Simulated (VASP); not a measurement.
# TaCr3: accuracy against cost in the speed settings and plane-wave cutoff, part 4 of 7

A convergence test on TaCr3: the speed settings and plane-wave cutoff. The atoms are off their equilibrium sites, so that forces can be compared too. The series runs use PBE, on a cell relaxed with PBE. The cell is invented: it takes the structure of a Materials Project entry for TaCo3 (space group 194 there), with some of its atoms replaced by other elements, volume scaled by an estimate. It may not be a known or stable phase.

VASP 6.6.1; PBE, spin-polarised from a ferromagnetic start; plane waves and PAW (Ta_pv, Cr_pv); invented cell.

Still holding for the runs below: The k-mesh is coarse for a metal.

So far. Step 6 (Speed settings: KPAR = 1, NCORE = 8): Against the first of the series the energy stays within 0.01 meV an atom and the pressure within 0.01 GPa, after 33 cycles in 1.9 min.

## 7. Speed settings: KPAR = 2, NCORE = 1

INCAR

```
SYSTEM = TaCr3
PREC = Accurate
ENCUT = 400
EDIFF = 1E-06
NELM = 100
ISMEAR = -1
SIGMA = 0.05
LREAL = .FALSE.
ALGO = Normal
GGA = PE
NBANDS = 62
ISPIN = 2
MAGMOM = 0 0 3 3 3 3 3 3
LMAXMIX = 4
LORBIT = 11
LWAVE = .FALSE.
LCHARG = .FALSE.
KPAR = 2
NCORE = 1
ISIF = 2
```

POSCAR

```
TaCr3
1.0
    5.1897515305      0.0000000324      0.0000000000
   -2.5948762083      4.4944565750      0.0000000000
    0.0000000000      0.0000000000      4.6673552580
Ta Cr
2 6
Direct
    0.6576480000      0.3186990000      0.7425830000
    0.3286700000      0.6723300000      0.2467230000
    0.1591640000      0.3184660000      0.7370380000
    0.6631520000      0.8313000000      0.7499650000
    0.1666330000      0.8329500000      0.7411540000
    0.8427470000      0.6739500000      0.2500490000
    0.3136970000      0.1540430000      0.2518760000
    0.8341040000      0.1569090000      0.2563980000
```

KPOINTS

```
Automatic mesh
0
Gamma
5 5 5
0 0 0
```

Potentials, in the order of the species: Ta_pv and Cr_pv (PBE family, release 64).

The run is started by

```console
> mpirun -np 8 vasp_std
```

Log:

```text
[banner, memory and clock lines left out]
running    8 mpi-ranks, on    1 nodes
[...]
[... a notice as in an earlier step ...]

 LDA part: xc-table for (Slater+PW92), standard interpolation
 [... a notice as in an earlier step ...]

 POSCAR, INCAR and KPOINTS ok, starting setup
[...]
entering main loop
       N       E                     dE             d eps       ncg     rms          rms(c)
DAV:   1     0.113332299472E+04    0.11333E+04   -0.45152E+04 16448   0.148E+03
DAV:   2    -0.434684334673E+01   -0.11377E+04   -0.10963E+04 16176   0.500E+02
DAV:   3    -0.801208636977E+02   -0.75774E+02   -0.70553E+02 19944   0.136E+02
DAV:   4    -0.832101572624E+02   -0.30893E+01   -0.30293E+01 19248   0.244E+01
DAV:   5    -0.833032430838E+02   -0.93086E-01   -0.92966E-01 20328   0.404E+00    0.430E+01
DAV:   6    -0.831575672111E+02    0.14568E+00   -0.12136E+02 21576   0.571E+01    0.245E+01
DAV:   7    -0.799491979838E+02    0.32084E+01   -0.57740E+01 21568   0.418E+01    0.240E+01
[...]
DAV:  18    -0.770019658109E+02   -0.30940E-03   -0.19549E-03 22000   0.383E-01    0.178E-01
DAV:  19    -0.770026251168E+02   -0.65931E-03   -0.10671E-03 22368   0.179E-01    0.142E-01
[... 1 cycle as in an earlier step ...]
DAV:  21    -0.770035388891E+02   -0.22879E-03   -0.42904E-04 23000   0.119E-01    0.947E-02
DAV:  22    -0.770033204503E+02    0.21844E-03   -0.40018E-04 21536   0.169E-01    0.948E-02
DAV:  23    -0.770031214931E+02    0.19896E-03   -0.49485E-04 21984   0.178E-01    0.915E-02
[... 1 cycle as in an earlier step ...]
DAV:  25    -0.770026172739E+02    0.16856E-03   -0.43811E-03 21944   0.492E-01    0.348E-02
DAV:  26    -0.770026723137E+02   -0.55040E-04   -0.45703E-04 19144   0.121E-01    0.307E-02
DAV:  27    -0.770026877403E+02   -0.15427E-04   -0.56157E-05 22352   0.368E-02    0.227E-02
DAV:  28    -0.770027033900E+02   -0.15650E-04   -0.95288E-05 18928   0.671E-02    0.170E-02
[...]
DAV:  32    -0.770027239807E+02   -0.12948E-05   -0.64209E-06 19496   0.204E-02    0.652E-03
DAV:  33    -0.770027250494E+02   -0.10686E-05   -0.17525E-06 11424   0.963E-03    0.664E-03
DAV:  34    -0.770027250608E+02   -0.11405E-07   -0.47169E-07  9768   0.473E-03
   1 F= -.77002725E+02 E0= -.76946877E+02  d E =-.111696E+00  mag=     0.0012
```

It took 87 s on 8 MPI ranks of Intel Xeon 6975P-C (Granite Rapids), shared host; peak memory 2.1 GiB; 11 min of CPU time.

From OUTCAR (step 7):

```text
  Total        1.5340170      0.4389667     -0.1777493     -0.3244033     -0.1330574     -0.3015257
  in kB       22.5759562      6.4602234     -2.6159171     -4.7742072     -1.9581905     -4.4375202
  external PRESSURE =       8.8067541 kB  Pullay stress =       0.0000000 kB

  FREE ENERGIE OF THE ION-ELECTRON SYSTEM (eV)
  ---------------------------------------------------
  free  energy   TOTEN  =       -77.0027250608 eV

  energy  without entropy=      -76.8910287516  energy(sigma->0) =      -76.94687691

[... 4 parts as in an earlier step ...]

[... 1 further part left out ...]
[key lines of the parts left out:]
E-fermi :   8.6849
```

Against the first of the series the energy stays within 0.01 meV an atom and the pressure within 0.01 GPa, after 34 cycles in 87 s.

## 8. Speed settings: KPAR = 2, NCORE = 4

Edit INCAR of step 7 so:

```diff
@@ -18,3 +18,3 @@
 KPAR = 2
-NCORE = 1
+NCORE = 4
 ISIF = 2
```

POSCAR is that of step 7.

KPOINTS is that of step 7.

The run is started by

```console
> mpirun -np 8 vasp_std
```

Log:

```text
[banner, memory and clock lines left out]
running    8 mpi-ranks, on    1 nodes
[...]
LDA part: xc-table for (Slater+PW92), standard interpolation
 POSCAR, INCAR and KPOINTS ok, starting setup
[...]
entering main loop
       N       E                     dE             d eps       ncg     rms          rms(c)
[... 1 cycle as in an earlier step ...]
DAV:   2    -0.102986223772E+01   -0.11389E+04   -0.11016E+04 15648   0.515E+02
[... 1 cycle as in an earlier step ...]
DAV:   4    -0.832085515634E+02   -0.32859E+01   -0.32063E+01 19016   0.252E+01
[... 1 cycle as in an earlier step ...]
DAV:   6    -0.832206536891E+02    0.82452E-01   -0.13781E+02 21020   0.590E+01    0.246E+01
DAV:   7    -0.799424271958E+02    0.32782E+01   -0.66590E+01 21384   0.430E+01    0.240E+01
DAV:   8    -0.781461660319E+02    0.17963E+01   -0.23495E+01 21508   0.265E+01    0.155E+01
DAV:   9    -0.771315142994E+02    0.10147E+01   -0.56083E+00 20586   0.139E+01    0.749E+00
[... 1 cycle as in an earlier step ...]
DAV:  11    -0.769538752717E+02    0.71675E-01   -0.53878E-01 21186   0.501E+00    0.213E+00
DAV:  12    -0.770400393157E+02   -0.86164E-01   -0.28641E-01 21448   0.422E+00    0.354E+00
DAV:  13    -0.769882761262E+02    0.51763E-01   -0.26885E-01 21750   0.385E+00    0.107E+00
DAV:  14    -0.770017685754E+02   -0.13492E-01   -0.47269E-02 21214   0.152E+00    0.103E+00
[...]
DAV:  31    -0.770027228266E+02   -0.31711E-05   -0.20229E-05 17400   0.309E-02    0.710E-03
DAV:  32    -0.770027241192E+02   -0.12926E-05   -0.38902E-06 15832   0.114E-02    0.646E-03
DAV:  33    -0.770027249246E+02   -0.80544E-06   -0.15271E-06 10116   0.972E-03
   1 F= -.77002725E+02 E0= -.76946877E+02  d E =-.111696E+00  mag=     0.0013
```

Elapsed: 90 s, on 8 MPI ranks; peak memory 1.7 GiB; 12 min of CPU time.

Parts of OUTCAR (step 8):

```text
  Total        1.5343654      0.4393126     -0.1776886     -0.3244542     -0.1330511     -0.3015198
  in kB       22.5810826      6.4653136     -2.6150226     -4.7749558     -1.9580974     -4.4374328
  external PRESSURE =       8.8104579 kB  Pullay stress =       0.0000000 kB

  FREE ENERGIE OF THE ION-ELECTRON SYSTEM (eV)
  ---------------------------------------------------
  free  energy   TOTEN  =       -77.0027249246 eV

  energy  without entropy=      -76.8910285668  energy(sigma->0) =      -76.94687675

[... 4 parts as in an earlier step ...]

[... 1 further part left out ...]
[key lines of the parts left out:]
E-fermi :   8.6849
```

Against the first of the series the energy stays within 0.01 meV an atom and the pressure within 0.01 GPa, after 33 cycles in 90 s.

## 9. Speed settings: KPAR = 8, NCORE = 1

Edit INCAR of step 8 so:

```diff
@@ -17,4 +17,4 @@
 LCHARG = .FALSE.
-KPAR = 2
-NCORE = 4
+KPAR = 8
+NCORE = 1
 ISIF = 2
```

POSCAR is that of step 8.

KPOINTS is that of step 8.

The run is started by

```console
> mpirun -np 8 vasp_std
```

Log:

```text
[... set-up lines as in an earlier step ...]
 entering main loop
       N       E                     dE             d eps       ncg     rms          rms(c)
[... 1 cycle as in an earlier step ...]
DAV:   2    -0.102986223610E+01   -0.11389E+04   -0.11016E+04 15648   0.515E+02
DAV:   3    -0.799226508241E+02   -0.78893E+02   -0.73864E+02 20000   0.140E+02
DAV:   4    -0.832085515628E+02   -0.32859E+01   -0.32063E+01 19016   0.252E+01
DAV:   5    -0.833031057125E+02   -0.94554E-01   -0.94288E-01 19820   0.415E+00    0.430E+01
[... 1 cycle as in an earlier step ...]
DAV:   7    -0.799424271947E+02    0.32782E+01   -0.66590E+01 21384   0.430E+01    0.240E+01
DAV:   8    -0.781461660304E+02    0.17963E+01   -0.23495E+01 21508   0.265E+01    0.155E+01
DAV:   9    -0.771315142997E+02    0.10147E+01   -0.56083E+00 20586   0.139E+01    0.749E+00
DAV:  10    -0.770255503008E+02    0.10596E+00   -0.19736E+00 21512   0.908E+00    0.550E+00
DAV:  11    -0.769538752720E+02    0.71675E-01   -0.53878E-01 21186   0.501E+00    0.213E+00
[...]
DAV:  16    -0.770002626698E+02   -0.18751E-02   -0.79622E-03 21330   0.549E-01    0.298E-01
DAV:  17    -0.770016505594E+02   -0.13879E-02   -0.30351E-03 21352   0.478E-01    0.362E-01
DAV:  18    -0.770019604591E+02   -0.30990E-03   -0.25741E-03 21318   0.427E-01    0.183E-01
[...]
DAV:  23    -0.770031489175E+02    0.21354E-03   -0.61855E-04 21232   0.194E-01    0.954E-02
DAV:  24    -0.770027754194E+02    0.37350E-03   -0.32494E-03 21256   0.435E-01    0.804E-02
DAV:  25    -0.770026130504E+02    0.16237E-03   -0.53340E-03 21288   0.518E-01    0.339E-02
[... 1 cycle as in an earlier step ...]
DAV:  27    -0.770026856260E+02   -0.83544E-05   -0.12461E-04 21440   0.652E-02    0.220E-02
DAV:  28    -0.770027037619E+02   -0.18136E-04   -0.11525E-04 22720   0.708E-02    0.164E-02
DAV:  29    -0.770027126372E+02   -0.88752E-05   -0.33066E-05 20688   0.367E-02    0.120E-02
DAV:  30    -0.770027196563E+02   -0.70191E-05   -0.86444E-05 18040   0.691E-02    0.887E-03
DAV:  31    -0.770027228255E+02   -0.31692E-05   -0.20229E-05 17400   0.309E-02    0.710E-03
DAV:  32    -0.770027241184E+02   -0.12929E-05   -0.38902E-06 15832   0.114E-02    0.646E-03
DAV:  33    -0.770027249244E+02   -0.80597E-06   -0.15271E-06 10116   0.972E-03
   1 F= -.77002725E+02 E0= -.76946877E+02  d E =-.111696E+00  mag=     0.0013
```

Wall time 79 s (8 MPI ranks); peak memory 4.3 GiB.

OUTCAR, selected parts (step 9):

```text
  Total        1.5343655      0.4393126     -0.1776885     -0.3244543     -0.1330510     -0.3015198
  in kB       22.5810836      6.4653138     -2.6150224     -4.7749567     -1.9580959     -4.4374337
  external PRESSURE =       8.8104584 kB  Pullay stress =       0.0000000 kB

 POSITION                                       TOTAL-FORCE (eV/Angst)
 -----------------------------------------------------------------------------------
      2.58605      1.43238      3.46590         0.122349      0.777561      0.696817
     -0.03890      3.02176      1.15154         0.767321     -0.440899     -0.424011
     -0.00036      1.43133      3.44002        -0.026435     -0.333724      0.524714
      1.28447      3.73624      3.50035         0.636702     -0.251507      0.108464
     -1.29662      3.74366      3.45923        -0.757562     -0.333505      0.359635
      2.62483      3.02904      1.16707        -0.610832     -0.115012     -0.256815
      1.22829      0.69234      1.17559        -0.398314      0.566148     -0.489554
      3.92163      0.70522      1.19670         0.266771      0.130938     -0.519251
 -----------------------------------------------------------------------------------
    total drift:                                0.000095     -0.000173      0.002624

  FREE ENERGIE OF THE ION-ELECTRON SYSTEM (eV)
  ---------------------------------------------------
  free  energy   TOTEN  =       -77.0027249244 eV

  energy  without entropy=      -76.8910285665  energy(sigma->0) =      -76.94687675

[... 3 parts as in an earlier step ...]

[... 1 further part left out ...]
[key lines of the parts left out:]
E-fermi :   8.6849
```

Against the first of the series the energy stays within 0.01 meV an atom and the pressure within 0.01 GPa, after 33 cycles in 79 s.

## 10. Speed settings: LREAL = Auto

Edit INCAR of step 9 so:

```diff
@@ -7,3 +7,3 @@
 SIGMA = 0.05
-LREAL = .FALSE.
+LREAL = Auto
 ALGO = Normal
@@ -18,3 +18,2 @@
 KPAR = 8
-NCORE = 1
 ISIF = 2
```

POSCAR is that of step 9.

KPOINTS is that of step 9.

The run is started by

```console
> mpirun -np 8 vasp_std
```

Log:

```text
[banner, memory and clock lines left out]
running    8 mpi-ranks, on    1 nodes
[...]
[... a notice as in an earlier step ...]

|                                                                             |
|               ----> ADVICE to this user running VASP <----                  |
|                                                                             |
|     You have a (more or less) 'small supercell' and for smaller cells       |
|     it is recommended to use the reciprocal-space projection scheme!        |
|     The real-space optimization is not efficient for small cells and it     |
|     is also less accurate ...                                               |
|     Therefore, set LREAL=.FALSE. in the INCAR file.                         |
|                                                                             |

 LDA part: xc-table for (Slater+PW92), standard interpolation
 POSCAR, INCAR and KPOINTS ok, starting setup
[...]
entering main loop
       N       E                     dE             d eps       ncg     rms          rms(c)
DAV:   1     0.113789970441E+04    0.11379E+04   -0.45526E+04 15944   0.153E+03
DAV:   2    -0.103033091333E+01   -0.11389E+04   -0.11016E+04 15648   0.515E+02
DAV:   3    -0.799248386336E+02   -0.78895E+02   -0.73866E+02 20000   0.140E+02
DAV:   4    -0.832111394784E+02   -0.32863E+01   -0.32066E+01 19016   0.252E+01
[...]
DAV:  31    -0.770044202379E+02   -0.31745E-05   -0.20374E-05 17336   0.310E-02    0.710E-03
DAV:  32    -0.770044215211E+02   -0.12831E-05   -0.38532E-06 15888   0.113E-02    0.648E-03
DAV:  33    -0.770044223281E+02   -0.80700E-06   -0.15336E-06 10132   0.980E-03
   1 F= -.77004422E+02 E0= -.76948572E+02  d E =-.111700E+00  mag=     0.0014
```

Run time: 2.3 min. Hardware: 8 MPI ranks; peak memory 4.2 GiB; 18 min of CPU time.

From OUTCAR (step 10):

```text
  Total        1.5351380      0.4393417     -0.1835482     -0.3234356     -0.1334087     -0.3012808
  in kB       22.5924538      6.4657418     -2.7012578     -4.7599648     -1.9633610     -4.4339151
  external PRESSURE =       8.7856459 kB  Pullay stress =       0.0000000 kB

 POSITION                                       TOTAL-FORCE (eV/Angst)
 -----------------------------------------------------------------------------------
      2.58605      1.43238      3.46590         0.122361      0.778844      0.697129
     -0.03890      3.02176      1.15154         0.768552     -0.441763     -0.423576
     -0.00036      1.43133      3.44002        -0.026415     -0.336073      0.522109
      1.28447      3.73624      3.50035         0.634894     -0.251472      0.108070
     -1.29662      3.74366      3.45923        -0.757591     -0.333552      0.362017
      2.62483      3.02904      1.16707        -0.610998     -0.113756     -0.256946
      1.22829      0.69234      1.17559        -0.398241      0.567367     -0.490812
      3.92163      0.70522      1.19670         0.267438      0.130405     -0.517991
 -----------------------------------------------------------------------------------
    total drift:                                0.002505     -0.006261      0.005050

  FREE ENERGIE OF THE ION-ELECTRON SYSTEM (eV)
  ---------------------------------------------------
  free  energy   TOTEN  =       -77.0044223281 eV

  energy  without entropy=      -76.8927224697  energy(sigma->0) =      -76.94857240

 magnetization (x)
# of ion       s       p       d       tot
------------------------------------------
    1       -0.000   0.000  -0.000  -0.000
    2       -0.000  -0.000   0.000   0.000
    3       -0.000  -0.000  -0.007  -0.008
    4        0.000   0.000   0.012   0.013
    5       -0.000  -0.000  -0.003  -0.003
    6       -0.000  -0.000  -0.011  -0.012
    7        0.000   0.000   0.008   0.008
    8        0.000   0.000   0.002   0.002
--------------------------------------------------
tot          0.000   0.000   0.001   0.001

[... 2 parts as in an earlier step ...]

[... 1 further part left out ...]
[key lines of the parts left out:]
E-fermi :   8.6848
```

Against the first of the series the energy moves by -0.21 meV an atom while the pressure stays within 0.01 GPa, after 33 cycles in 2.3 min.

## 11. Speed settings: NSIM = 1

Edit INCAR of step 10 so:

```diff
@@ -7,3 +7,3 @@
 SIGMA = 0.05
-LREAL = Auto
+LREAL = .FALSE.
 ALGO = Normal
@@ -19 +19,2 @@
 ISIF = 2
+NSIM = 1
```

POSCAR is that of step 10.

KPOINTS is that of step 10.

The run is started by

```console
> mpirun -np 8 vasp_std
```

Log:

```text
[... set-up lines as in an earlier step ...]
 entering main loop
       N       E                     dE             d eps       ncg     rms          rms(c)
DAV:   1     0.124145705732E+04    0.12415E+04   -0.44079E+04 16152   0.153E+03
DAV:   2     0.255939814928E+02   -0.12159E+04   -0.11675E+04 15624   0.525E+02
DAV:   3    -0.753396741080E+02   -0.10093E+03   -0.90588E+02 18242   0.156E+02
DAV:   4    -0.829709607365E+02   -0.76313E+01   -0.70484E+01 19978   0.345E+01
[...]
DAV:  31    -0.770027211069E+02   -0.41232E-05   -0.22920E-05 19116   0.363E-02    0.654E-03
DAV:  32    -0.770027228321E+02   -0.17252E-05   -0.55479E-06 15922   0.149E-02    0.615E-03
DAV:  33    -0.770027235457E+02   -0.71368E-06   -0.11220E-06  8718   0.694E-03
   1 F= -.77002724E+02 E0= -.76946875E+02  d E =-.111697E+00  mag=     0.0018
```

It took 80 s on 8 MPI ranks; peak memory 4.3 GiB.

From OUTCAR (step 11):

```text
  Total        1.5356810      0.4406698     -0.1765273     -0.3244657     -0.1330809     -0.3015231
  in kB       22.6004446      6.4852878     -2.5979323     -4.7751247     -1.9585367     -4.4374821
  external PRESSURE =       8.8292667 kB  Pullay stress =       0.0000000 kB

 POSITION                                       TOTAL-FORCE (eV/Angst)
 -----------------------------------------------------------------------------------
      2.58605      1.43238      3.46590         0.122385      0.777544      0.696815
     -0.03890      3.02176      1.15154         0.767315     -0.440908     -0.424012
     -0.00036      1.43133      3.44002        -0.026481     -0.333758      0.524710
      1.28447      3.73624      3.50035         0.636758     -0.251463      0.108465
     -1.29662      3.74366      3.45923        -0.757620     -0.333515      0.359631
      2.62483      3.02904      1.16707        -0.610826     -0.115009     -0.256828
      1.22829      0.69234      1.17559        -0.398321      0.566124     -0.489549
      3.92163      0.70522      1.19670         0.266789      0.130987     -0.519232
 -----------------------------------------------------------------------------------
    total drift:                               -0.000048     -0.000136      0.002637

  FREE ENERGIE OF THE ION-ELECTRON SYSTEM (eV)
  ---------------------------------------------------
  free  energy   TOTEN  =       -77.0027235457 eV

  energy  without entropy=      -76.8910261187  energy(sigma->0) =      -76.94687483

 magnetization (x)
# of ion       s       p       d       tot
------------------------------------------
    1       -0.000   0.000  -0.000  -0.000
    2       -0.000  -0.000   0.000   0.000
    3       -0.000  -0.000  -0.006  -0.007
    4        0.000   0.000   0.011   0.011
    5       -0.000  -0.000  -0.002  -0.002
    6       -0.000  -0.000  -0.010  -0.011
    7        0.000   0.000   0.006   0.006
    8        0.000   0.000   0.002   0.002
--------------------------------------------------
tot          0.000   0.000   0.001   0.001

[... 2 parts as in an earlier step ...]

[... 1 further part left out ...]
[key lines of the parts left out:]
E-fermi :   8.6849
```

Against the first of the series the energy stays within 0.01 meV an atom and the pressure within 0.01 GPa, after 33 cycles in 80 s.

(Continued in part 5 of 7.)

[Lines on the potential files, build, host, timing and source positions are cut from VASP's logs without a mark.]

[Logs are printed without paths, hosts, clocks, repeated set-up lines and the standing remarks that a program may print on its own settings, such as how far it seeks lower states.]

[Hosts, paths, dates, database ids (printed as entryN), source tags and the programs' standing remarks are cut or masked in the printed files.]

[A measured line is paired with the nearest computed mode of its activity, which favours agreement.]

[In band tables of VASP the shares of atoms and orbitals are scaled to a sum of 1 inside the atoms' spheres.]
